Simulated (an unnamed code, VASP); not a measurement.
# SiC214: VASP beside the unnamed code, part 2 of 2

Aim: how closely do two programs agree when they are given the same cell, functional and k mesh? The cell is taken from a series of runs on this material, whose earlier steps may have relaxed, scaled, displaced or heated it; both programs get it as it stands.

VASP 6.6.1 and the unnamed code.

So far: Starting point; the unnamed code: single point, LDA.

### 3. VASP: single point, LDA

Level of this step: LDA, spin-polarised from a ferromagnetic start; plane waves and PAW (C, Si) (VASP).

The same cell, functional (in two slightly different forms), mesh and smearing now go to VASP, with its own data sets.

Lines of VASP's logs that name or quote its potential files are left out.

File INCAR:

```
SYSTEM = SiC214
PREC = Accurate
ENCUT = 520
EDIFF = 1E-06
NELM = 200
ISMEAR = -1
SIGMA = 0.01
LREAL = Auto
ALGO = Normal
GGA = PW92
NELECT = 861
NBANDS = 581
ISPIN = 2
MAGMOM = 0 0 0 0 0 0 0 0 0 0 0 0 0 0 0 0 0 0 0 0 0 0 0 0 0 0 0 0 0 0 0 0 0 0 0 0 0 0 0 0 0 0 0 0 0 0 0 0 0 0 0 0 0 0 0 0 0 0 0 0 0 0 0 0 0 0 0 0 0 0 0 0 0 0 0 0 0 0 0 0 0 0 0 0 0 0 0 0 0 0 0 0 0 0 0 0 0 0 0 0 0 0 0 0 0.05 0 0 0.05 0.05 0.05 0 0.05 0.05 0 0 0 0 0 0 0 0 0 0 0 0 0 0 0 0 0 0 0 0 0 0 0 0 0 0 0 0 0 0 0 0 0 0 0 0 0 0 0 0 0 0 0 0 0 0 0 0 0 0 0 0 0 0 0 0 0 0 0 0 0 0 0 0 0 0 0 0 0 0 0 0 0 0 0 0 0 0 0 0 0 0 0 0 0 0 0 0 0 0 0 0 0 0 0 0 0 0 0 0 0 0.02
LORBIT = 11
LWAVE = .FALSE.
LCHARG = .FALSE.
ISIF = 2
NUPDOWN = 1
LASPH = .TRUE.
GGA_COMPAT = .FALSE.
```

File POSCAR:

```
SiC214
1.0
   10.5952089393      0.0000000000      0.0000000000
    0.0000000000     10.5952089393      0.0000000000
    0.0000000000      0.0000000000     10.5952089393
C Si
214 1
Direct
    0.9997800000      0.9997800000      0.1665900000
    0.0004300000      0.1667400000      0.9995700000
[... 13 atom lines left out ...]
    0.2534600000      0.2534600000      0.5800700000
[... 19 atom lines left out ...]
    0.1665700000      0.5004500000      0.4995500000
    0.0840600000      0.4174000000      0.5826000000
[... 1 atom line left out ...]
    0.2474700000      0.4156600000      0.4124700000
    0.2474700000      0.5875300000      0.5843400000
[... 2 atom lines left out ...]
    0.1694100000      0.3351800000      0.6648200000
[... 3 atom lines left out ...]
    0.2534600000      0.4199300000      0.7465400000
[... 36 atom lines left out ...]
    0.5004500000      0.1665700000      0.4995500000
    0.4174000000      0.0840600000      0.5826000000
    0.4156600000      0.2474700000      0.4124700000
[... 1 atom line left out ...]
    0.5875300000      0.2474700000      0.5843400000
[... 1 atom line left out ...]
    0.3351800000      0.1694100000      0.6648200000
[... 3 atom lines left out ...]
    0.4199300000      0.2534600000      0.7465400000
[... 5 atom lines left out ...]
    0.4992600000      0.4992600000      0.1674000000
    0.4162100000      0.4162100000      0.2499100000
[... 2 atom lines left out ...]
    0.5814800000      0.5814800000      0.2527500000
    0.3336000000      0.3336000000      0.4896800000
    0.3291300000      0.5010100000      0.3308100000
    0.5010100000      0.3291300000      0.3308100000
    0.4063400000      0.5830600000      0.4169400000
    0.5830600000      0.4063400000      0.4169400000
    0.5830600000      0.5830600000      0.5936600000
    0.3351800000      0.3351800000      0.8305900000
    0.3336000000      0.5103200000      0.6664000000
    0.5103200000      0.3336000000      0.6664000000
    0.5004500000      0.5004500000      0.8334300000
    0.4174000000      0.4174000000      0.9159400000
    0.4156600000      0.5875300000      0.7525300000
    0.5875300000      0.4156600000      0.7525300000
[... 9 atom lines left out ...]
    0.3291300000      0.6691900000      0.4989900000
[... 1 atom line left out ...]
    0.4967300000      0.6632100000      0.3367900000
    0.4992600000      0.8326000000      0.5007400000
    0.4162100000      0.7500900000      0.5837900000
[... 1 atom line left out ...]
    0.5814800000      0.7472500000      0.4185200000
[... 3 atom lines left out ...]
    0.5010100000      0.6691900000      0.6708700000
[... 3 atom lines left out ...]
    0.5832500000      0.7521100000      0.7522300000
[... 33 atom lines left out ...]
    0.6691900000      0.3291300000      0.4989900000
    0.6632100000      0.4967300000      0.3367900000
[... 1 atom line left out ...]
    0.8326000000      0.4992600000      0.5007400000
    0.7500900000      0.4162100000      0.5837900000
    0.7472500000      0.5814800000      0.4185200000
[... 3 atom lines left out ...]
    0.6691900000      0.5010100000      0.6708700000
[... 3 atom lines left out ...]
    0.7521100000      0.5832500000      0.7522300000
[... 10 atom lines left out ...]
    0.6632100000      0.6632100000      0.5032700000
[... 15 atom lines left out ...]
    0.4583300000      0.4583300000      0.5416700000
```

File KPOINTS:

```
Automatic mesh
0
Gamma
1 1 1
0 0 0
```

The projector-augmented-wave data sets are C and Si (LDA family, release 64).

Run with:

```console
$ export OMP_NUM_THREADS=3
$ mpirun -np 1 vasp_gam
```

Numbers of over 12 decimals in the logs are rounded to 6 here.

Log:

```text
[banner, memory and clock lines left out]
running    1 mpi-ranks, on    1 nodes
[...]
Offloading initialized ...    1 GPUs detected
[...]
|                                                                             |
|               ----> ADVICE to this user running VASP <----                  |
|                                                                             |
|     You enforced a specific xc type in the INCAR file but a different       |
|     [... a line on the potential file left out ...]
|     I HOPE YOU KNOW WHAT YOU ARE DOING!                                     |
|                                                                             |

 LDA part: xc-table for (Slater(with rela. corr.)+PW92), standard interpolation
 POSCAR, INCAR and KPOINTS ok, starting setup
[...]
entering main loop
       N       E                     dE             d eps       ncg     rms          rms(c)
DAV:   1     0.597702220526E+04    0.59770E+04   -0.52650E+05  2324   0.155E+03
DAV:   2    -0.165985134315E+04   -0.76369E+04   -0.71538E+04  3046   0.355E+02
DAV:   3    -0.223864855729E+04   -0.57880E+03   -0.57245E+03  2920   0.934E+01
DAV:   4    -0.225215975292E+04   -0.13511E+02   -0.13444E+02  2896   0.156E+01
DAV:   5    -0.225250786098E+04   -0.34811E+00   -0.34736E+00  2912   0.231E+00BRMIX: very serious problems
 the old and the new charge density differ
 old charge density:   860.00000 new  861.00000
    0.620E+01
DAV:   6    -0.218097124551E+04    0.71537E+02   -0.54520E+01  2744   0.897E+00    0.358E+01
DAV:   7    -0.215686161006E+04    0.24110E+02   -0.66218E+01  2720   0.977E+00    0.793E+00
DAV:   8    -0.215679041186E+04    0.71198E-01   -0.27408E+00  2856   0.213E+00    0.202E+00
DAV:   9    -0.215678794873E+04    0.24631E-02   -0.15053E-01  2864   0.550E-01    0.750E-01
[...]
DAV:  13    -0.215678855604E+04    0.15260E-05   -0.47046E-05  3024   0.140E-02    0.220E-02
DAV:  14    -0.215678855750E+04   -0.14634E-05   -0.17911E-05  2928   0.730E-03    0.911E-03
DAV:  15    -0.215678855785E+04   -0.34745E-06   -0.41694E-06  2304   0.280E-03
   1 F= -.21567886E+04 E0= -.21567816E+04  d E =-.138629E-01  mag=     1.0000
```

OUTCAR, selected parts (step 3):

```text
 magnetization (x)
# of ion       s       p       d       tot
------------------------------------------
    1        0.000   0.001   0.000   0.001
    2        0.000   0.001   0.000   0.001
    3        0.000   0.001   0.000   0.001
    4        0.000   0.001   0.000   0.001
    5        0.000   0.001   0.000   0.001
    6       -0.000   0.000   0.000   0.000
[...]
213        0.000   0.001   0.000   0.001
  214        0.000   0.001   0.000   0.001
  215       -0.002  -0.005   0.000  -0.007
--------------------------------------------------
tot          0.048   0.623   0.000   0.670
```

The run ends at a pressure of 4.12 GPa, with forces up to 0.36 eV/Å.

### 4. Differences

Known differences besides the potentials themselves: VASP starts from the moments at which the unnamed code ended; the two LDA forms differ slightly; the cutoff is 420 eV in the unnamed code and 520 eV in VASP (PREC = Accurate, projectors in real space); VASP's log shows a relativistic correction to its local exchange, the unnamed code's none; site moments are counted in spheres of each program's own size. Total energies have different zeros and are not compared.

Compared:

| quantity | unnamed code | VASP | difference |
| --- | --- | --- | --- |
| total moment, fixed by the input (μB) | 1.00 | 1.00 | 0.00 |
| moment on C105 (μB) | 0.05 | 0.07 | -0.01 |
| moment on C113 (μB) | 0.05 | 0.07 | -0.01 |
| moment on C109 (μB) | 0.05 | 0.07 | -0.01 |
| moment on C110 (μB) | 0.05 | 0.07 | -0.01 |
| moment on C108 (μB) | 0.05 | 0.07 | -0.01 |
| moment on C112 (μB) | 0.05 | 0.07 | -0.01 |

Forces on 7 of the 215 atoms, those with the largest forces and the largest differences (eV/Å; atoms numbered as in POSCAR):

| atom | unnamed code x, y, z | VASP x, y, z |
| --- | --- | --- |
| C40 | 0.057, -0.136, -0.311 | 0.049, -0.143, -0.321 |
| C105 | -0.265, -0.265, -0.064 | -0.254, -0.254, -0.037 |
| C108 | -0.064, 0.265, -0.265 | -0.046, 0.250, -0.250 |
| C109 | 0.265, -0.064, -0.265 | 0.250, -0.046, -0.250 |
| C110 | 0.265, 0.265, 0.064 | 0.250, 0.250, 0.046 |
| C112 | -0.265, 0.064, 0.265 | -0.254, 0.037, 0.254 |
| C113 | 0.064, -0.265, 0.265 | 0.037, -0.254, 0.254 |

The forces differ by 5.2 meV/Å r.m.s., which is 6.0 % of the r.m.s. force of 0.086 eV/Å (both taken over all components). The cell carries a charge of -1 e against a uniform background, so its pressure also hangs on how the neutralising background is counted, and in a defect's cell a gap may be the spacing between its levels.

### 5. Outcome

* r.m.s. force difference (single point, LDA): 5.2 meV/Å

**Reading.** The r.m.s. force difference is 5.2 meV/Å (single point, LDA), within the 12 meV/Å picked in this series as the mark of a large difference. Such differences can come from data sets, numerical settings and the points named under the comparisons, not from the functional's error against experiment.

[Lines on the potential files, build, host, timing and source positions are cut from VASP's logs without a mark.]

[Logs are printed without paths, hosts, clocks, repeated set-up lines and the standing remarks that a program may print on its own settings, such as how far it seeks lower states.]

[Hosts, paths, dates, database ids (printed as entryN), source tags and the programs' standing remarks are cut or masked in the printed files.]

[VASP runs that did not converge can be left out without a line of their own.]
